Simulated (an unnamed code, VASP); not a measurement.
## Ca3SbN: VASP beside the unnamed code

Wanted: the spread between two codes on one cell, functional and k mesh. The cell is taken from a series of runs on this material, whose earlier steps may have relaxed, scaled, displaced or heated it; both programs get it as it stands.

Method: plane waves, with VASP 6.6.1 beside it; PBEsol, in the unnamed code.

**1. Set-up**

Symmetry: Pm-3m, No. 221, cubic system. Conventional cell: a = 5.729 Å, b = 5.729 Å, c = 5.729 Å, α = 90.00°, β = 90.00°, γ = 90.00°. Nearest to Ca lie 2 Sb at 2.86 Å. Sb has 6 Ca at 2.86 Å nearest. N has 12 Ca at 4.05 Å nearest. Farther neighbours and most contacts between anions are not listed.

Structure file:

```cif
data_structure
_symmetry_space_group_name_H-M 'P 1'
_symmetry_Int_Tables_number 1
_cell_length_a 5.7294
_cell_length_b 5.7294
_cell_length_c 5.7294
_cell_angle_alpha 90.000
_cell_angle_beta 90.000
_cell_angle_gamma 90.000
_cell_volume 188.07
loop_
_atom_site_label
_atom_site_type_symbol
_atom_site_fract_x
_atom_site_fract_y
_atom_site_fract_z
_atom_site_occupancy
Ca1 Ca 0.00000 0.50000 0.50000 1
Ca2 Ca 0.50000 0.00000 0.50000 1
Ca3 Ca 0.50000 0.50000 0.00000 1
Sb4 Sb 0.50000 0.50000 0.50000 1
N5 N 0.00000 0.00000 0.00000 1
```

**2. VASP: zone-centre phonons, PBEsol**

Second derivatives magnify differences that forces hide, and they need a tight electronic threshold.

Lines of VASP's logs that name or quote its potential files are left out.

The input, INCAR:

```
SYSTEM = Ca3SbN
PREC = Accurate
ENCUT = 600
EDIFF = 1E-08
NELM = 120
ISMEAR = 1
SIGMA = 0.2
LREAL = .FALSE.
ALGO = Normal
GGA = PS
NBANDS = 26
LORBIT = 11
LWAVE = .FALSE.
LCHARG = .FALSE.
ISIF = 2
IBRION = 8
LASPH = .TRUE.
GGA_COMPAT = .FALSE.
KPAR = 2
```

The input, POSCAR:

```
Ca3SbN
1.0
    5.7293944114      0.0000000000      0.0000000000
    0.0000000000      5.7293944114      0.0000000000
    0.0000000000      0.0000000000      5.7293944114
Ca Sb N
3 1 1
Direct
    0.0000000000      0.5000000000      0.5000000000
    0.5000000000      0.0000000000      0.5000000000
    0.5000000000      0.5000000000      0.0000000000
    0.5000000000      0.5000000000      0.5000000000
    0.0000000000      0.0000000000      0.0000000000
```

The input, KPOINTS:

```
Automatic mesh
0
Gamma
6 6 6
0 0 0
```

Potentials, in the order of the species: Ca_sv, Sb and N (PBE family, release 64).

The run is started by

```console
$ mpirun -np 2 vasp_std
```

Numbers of over 12 decimals in the logs are rounded to 6 here.

Log:

```text
[banner, memory and clock lines left out]
running    2 mpi-ranks, on    1 nodes
 distrk:  each k-point on    1 cores,    2 groups
 distr:  one band on    1 cores,    1 groups

 POSCAR found type information on POSCAR CaSbN
 POSCAR found :  3 types and       5 ions
|                                                                             |
|               ----> ADVICE to this user running VASP <----                  |
|                                                                             |
|     You enforced a specific xc type in the INCAR file but a different       |
|     [... a line on the potential file left out ...]
|     I HOPE YOU KNOW WHAT YOU ARE DOING!                                     |
|                                                                             |

 LDA part: xc-table for (Slater+PW92), standard interpolation
 POSCAR, INCAR and KPOINTS ok, starting setup
 FFT: planning ... GRIDC
 FFT: planning ... GRID_SOFT
 FFT: planning ... GRID
 WAVECAR not read
 entering main loop
       N       E                     dE             d eps       ncg     rms          rms(c)
DAV:   1     0.369608624230E+03    0.36961E+03   -0.19713E+04  1040   0.150E+03
DAV:   2     0.145664272323E+02   -0.35504E+03   -0.35106E+03  1120   0.398E+02
DAV:   3    -0.170946408935E+02   -0.31661E+02   -0.30530E+02  1754   0.831E+01
DAV:   4    -0.198337519570E+02   -0.27391E+01   -0.27374E+01  1744   0.237E+01
DAV:   5    -0.199548018125E+02   -0.12105E+00   -0.12085E+00  1684   0.460E+00    0.128E+01
DAV:   6    -0.252303294009E+02   -0.52755E+01   -0.16231E+02  1460   0.163E+01    0.190E+01
DAV:   7    -0.164495525546E+02    0.87808E+01   -0.28036E+01  1408   0.762E+00    0.401E+00
DAV:   8    -0.165341399808E+02   -0.84587E-01   -0.24270E+00  1328   0.471E+00    0.206E+00
DAV:   9    -0.165123493628E+02    0.21791E-01   -0.21513E-01  1804   0.197E+00    0.509E-01
DAV:  10    -0.165138042673E+02   -0.14549E-02   -0.13384E-02  1720   0.503E-01    0.188E-01
DAV:  11    -0.165145046176E+02   -0.70035E-03   -0.20087E-03  1516   0.186E-01    0.880E-02
DAV:  12    -0.165147010052E+02   -0.19639E-03   -0.67268E-04  1364   0.100E-01    0.474E-02
DAV:  13    -0.165146987555E+02    0.22497E-05   -0.59254E-04  1434   0.446E-02    0.350E-02
DAV:  14    -0.165146821362E+02    0.16619E-04   -0.11464E-04  1622   0.197E-02    0.372E-03
DAV:  15    -0.165146818356E+02    0.30063E-06   -0.33277E-06  1498   0.636E-03    0.116E-03
DAV:  16    -0.165146818548E+02   -0.19178E-07   -0.11949E-07  1358   0.142E-03    0.101E-03
DAV:  17    -0.165146819340E+02   -0.79219E-07   -0.91987E-08  1064   0.633E-04    0.139E-04
DAV:  18    -0.165146819351E+02   -0.10605E-08   -0.38319E-09   916   0.255E-04
   1 F= -.16514682E+02 E0= -.16523479E+02  d E =0.263916E-01
 Linear response reoptimize wavefunctions to high precision
DAV:   1    -0.165146819369E+02   -0.18103E-08   -0.11040E-09   936   0.119E-04
DAV:   2    -0.165146819369E+02    0.00000E+00   -0.25118E-10   884   0.626E-05
 Linear response DOF=           4
 Linear response progress:
  Degree of freedom:   1/  4
       N       E                     dE             d eps       ncg     rms          rms(c)
RMM:   1    -0.452475437076E+00   -0.45248E+00    0.30901E+00  2452   0.107E+01
RMM:   2    -0.392834207688E+00    0.59641E-01   -0.16296E-01  3539   0.204E+00    0.183E-01
RMM:   3    -0.393168710570E+00   -0.33450E-03   -0.22364E-02  3900   0.606E-01    0.122E-01
RMM:   4    -0.393920363439E+00   -0.75165E-03   -0.56443E-03  4229   0.261E-01    0.816E-02
RMM:   5    -0.393598225895E+00    0.32214E-03   -0.90144E-04  4267   0.120E-01    0.150E-02
RMM:   6    -0.393728458586E+00   -0.13023E-03   -0.29303E-04  4245   0.549E-02    0.234E-02
RMM:   7    -0.393726855411E+00    0.16032E-05   -0.84280E-05  4611   0.234E-02    0.176E-02
RMM:   8    -0.393646874539E+00    0.79981E-04   -0.23414E-05  4502   0.140E-02    0.159E-03
RMM:   9    -0.393642355292E+00    0.45192E-05   -0.13837E-05  4347   0.778E-03    0.137E-03
RMM:  10    -0.393640004032E+00    0.23513E-05   -0.76484E-06  4788   0.514E-03    0.471E-04
RMM:  11    -0.393636654607E+00    0.33494E-05   -0.54238E-06  4855   0.355E-03    0.297E-04
RMM:  12    -0.393639140206E+00   -0.24856E-05   -0.36674E-06  4909   0.265E-03    0.151E-04
RMM:  13    -0.393638987212E+00    0.15299E-06   -0.37955E-06  5128   0.216E-03    0.173E-04
RMM:  14    -0.393638412804E+00    0.57441E-06   -0.30948E-06  4457   0.192E-03    0.161E-04
RMM:  15    -0.393638996273E+00   -0.58347E-06   -0.31842E-06  4982   0.164E-03    0.122E-04
RMM:  16    -0.393638943799E+00    0.52474E-07   -0.28749E-06  5048   0.144E-03    0.159E-04
RMM:  17    -0.393639238912E+00   -0.29511E-06   -0.24254E-06  4509   0.133E-03    0.147E-04
 first order change of Fermi-energy  -0.67403E-03
 force on displaced ion       1 direction 1 : -10.575   0.000  -0.000
 Linear response progress:
  Degree of freedom:   2/  4
       N       E                     dE             d eps       ncg     rms          rms(c)
RMM:   1    -0.466890903643E+00   -0.46689E+00    0.12244E+00  3856   0.957E+00
RMM:   2    -0.427616529240E+00    0.39274E-01   -0.11888E-01  5487   0.176E+00    0.163E-01
RMM:   3    -0.428578020072E+00   -0.96149E-03   -0.19435E-02  6242   0.581E-01    0.117E-01
RMM:   4    -0.429895620542E+00   -0.13176E-02   -0.73572E-03  7164   0.246E-01    0.938E-02
RMM:   5    -0.429899457696E+00   -0.38372E-05   -0.58151E-04  6534   0.124E-01    0.589E-02
RMM:   6    -0.429884584412E+00    0.14873E-04   -0.17045E-04  6470   0.655E-02    0.223E-02
RMM:   7    -0.429897161997E+00   -0.12578E-04   -0.78717E-05  7393   0.314E-02    0.247E-02
RMM:   8    -0.429862903063E+00    0.34259E-04   -0.17230E-05  7028   0.161E-02    0.415E-03
RMM:   9    -0.429851677615E+00    0.11225E-04   -0.13560E-05  7178   0.923E-03    0.909E-04
RMM:  10    -0.429848458220E+00    0.32194E-05   -0.62333E-06  8022   0.509E-03    0.188E-04
RMM:  11    -0.429848654580E+00   -0.19636E-06   -0.68074E-06  7711   0.367E-03    0.275E-04
RMM:  12    -0.429849651796E+00   -0.99722E-06   -0.46732E-06  7833   0.297E-03    0.785E-05
RMM:  13    -0.429850111065E+00   -0.45927E-06   -0.41748E-06  8333   0.253E-03    0.695E-05
RMM:  14    -0.429849968653E+00    0.14241E-06   -0.31332E-06  7291   0.226E-03    0.153E-04
[...]
RMM:  25    -0.429852348782E+00   -0.58598E-07   -0.79799E-07  7949   0.101E-03    0.460E-05
RMM:  26    -0.429852383415E+00   -0.34633E-07   -0.67808E-07  7743   0.955E-04    0.529E-05
RMM:  27    -0.429852449945E+00   -0.66530E-07   -0.67517E-07  7358   0.910E-04    0.558E-05
RMM:  28    -0.429852480721E+00   -0.30777E-07   -0.56369E-07  8047   0.859E-04    0.608E-05
RMM:  29    -0.429852499633E+00   -0.18912E-07   -0.53864E-07  7130   0.818E-04    0.668E-05
RMM:  30    -0.429852533710E+00   -0.34077E-07   -0.49159E-07  7174   0.779E-04    0.710E-05
RMM:  31    -0.429852550610E+00   -0.16900E-07   -0.45237E-07  6913   0.742E-04    0.760E-05
RMM:  32    -0.429852574139E+00   -0.23529E-07   -0.39794E-07  6983   0.708E-04    0.799E-05
 first order change of Fermi-energy  -0.77762E-03
 force on displaced ion       1 direction 2 :   0.000   0.942   0.000
 Linear response progress:
  Degree of freedom:   3/  4
       N       E                     dE             d eps       ncg     rms          rms(c)
RMM:   1    -0.353839075185E-01   -0.35384E-01    0.31384E-04  3638   0.980E-01
RMM:   2    -0.336348249673E-01    0.17491E-02   -0.75638E-03  4164   0.213E-01    0.590E-02
RMM:   3    -0.338946367053E-01   -0.25981E-03   -0.15251E-03  3805   0.101E-01    0.352E-02
RMM:   4    -0.342625972183E-01   -0.36796E-03   -0.50525E-04  4028   0.648E-02    0.972E-03
RMM:   5    -0.342996413771E-01   -0.37044E-04   -0.14699E-04  4019   0.313E-02    0.954E-03
RMM:   6    -0.343224211840E-01   -0.22780E-04   -0.45595E-05  4661   0.141E-02    0.389E-03
RMM:   7    -0.343609041360E-01   -0.38483E-04   -0.16743E-05  4276   0.719E-03    0.161E-03
RMM:   8    -0.343671182579E-01   -0.62141E-05    0.17320E-06  4114   0.491E-03    0.429E-04
RMM:   9    -0.343697564799E-01   -0.26382E-05   -0.34909E-06  4711   0.223E-03    0.181E-04
RMM:  10    -0.343705397271E-01   -0.78325E-06   -0.14239E-06  4898   0.107E-03    0.723E-05
RMM:  11    -0.343711428618E-01   -0.60313E-06   -0.18235E-06  4909   0.549E-04    0.484E-05
RMM:  12    -0.343713079683E-01   -0.16511E-06    0.18356E-08  4670   0.353E-04    0.283E-05
RMM:  13    -0.343714529701E-01   -0.14500E-06   -0.59393E-07  4997   0.213E-04    0.173E-05
RMM:  14    -0.343716701415E-01   -0.21717E-06   -0.30304E-07  4438   0.161E-04    0.680E-06
RMM:  15    -0.343715979697E-01    0.72172E-07   -0.37840E-07  4656   0.115E-04    0.974E-06
RMM:  16    -0.343716438110E-01   -0.45841E-07   -0.15201E-07  4901   0.905E-05    0.714E-06
RMM:  17    -0.343717636121E-01   -0.11980E-06   -0.10999E-08  4303   0.898E-05    0.619E-06
RMM:  18    -0.343717104646E-01    0.53147E-07    0.14640E-08  4333   0.722E-05    0.286E-06
RMM:  19    -0.343717288987E-01   -0.18434E-07   -0.13282E-07  4727   0.613E-05    0.234E-06
RMM:  20    -0.343717411360E-01   -0.12237E-07    0.45639E-08  4584   0.558E-05    0.160E-06
RMM:  21    -0.343717477022E-01   -0.65662E-08   -0.42247E-08  4415   0.528E-05    0.149E-06
 first order change of Fermi-energy   0.75347E-03
 force on displaced ion       4 direction 1 :  -8.678   0.000  -0.000
 Linear response progress:
  Degree of freedom:   4/  4
       N       E                     dE             d eps       ncg     rms          rms(c)
RMM:   1    -0.220610059385E+00   -0.22061E+00    0.12680E-01  2945   0.131E+00
RMM:   2    -0.221635862381E+00   -0.10258E-02   -0.89603E-03  3298   0.241E-01    0.547E-02
RMM:   3    -0.221638870543E+00   -0.30082E-05   -0.10520E-03  3678   0.547E-02    0.371E-02
RMM:   4    -0.221724333016E+00   -0.85462E-04   -0.40975E-04  3606   0.650E-02    0.258E-02
RMM:   5    -0.221651187496E+00    0.73146E-04   -0.57431E-05  3899   0.249E-02    0.138E-02
RMM:   6    -0.221633561050E+00    0.17626E-04   -0.24340E-05  4162   0.132E-02    0.571E-03
RMM:   7    -0.221648192613E+00   -0.14632E-04   -0.75607E-06  4023   0.877E-03    0.135E-03
RMM:   8    -0.221638002191E+00    0.10190E-04   -0.33792E-06  4018   0.366E-03    0.468E-04
RMM:   9    -0.221636304785E+00    0.16974E-05    0.18856E-06  4651   0.163E-03    0.170E-04
RMM:  10    -0.221635583978E+00    0.72081E-06   -0.45400E-06  4695   0.774E-04    0.119E-04
RMM:  11    -0.221635835625E+00   -0.25165E-06    0.14136E-06  4898   0.428E-04    0.779E-05
RMM:  12    -0.221635968246E+00   -0.13262E-06   -0.12674E-06  4594   0.298E-04    0.172E-05
RMM:  13    -0.221636217275E+00   -0.24903E-06   -0.11280E-07  4921   0.205E-04    0.106E-05
RMM:  14    -0.221636275006E+00   -0.57732E-07    0.14267E-08  4977   0.160E-04    0.497E-06
RMM:  15    -0.221636275212E+00   -0.20546E-09   -0.25613E-08  5126   0.135E-04    0.509E-06
 first order change of Fermi-energy   0.10669E-02
 force on displaced ion       5 direction 1 :   1.274   0.000  -0.000
 Linear response finished
```

[end of part 1 of 3]

[Lines on the potential files, build, host, timing and source positions are cut from VASP's logs without a mark.]

[Logs are printed without paths, hosts, clocks, repeated set-up lines and the standing remarks that a program may print on its own settings, such as how far it seeks lower states.]

[Hosts, paths, dates, database ids (printed as entryN), source tags and the programs' standing remarks are cut or masked in the printed files.]

[VASP runs that did not converge can be left out without a line of their own.]
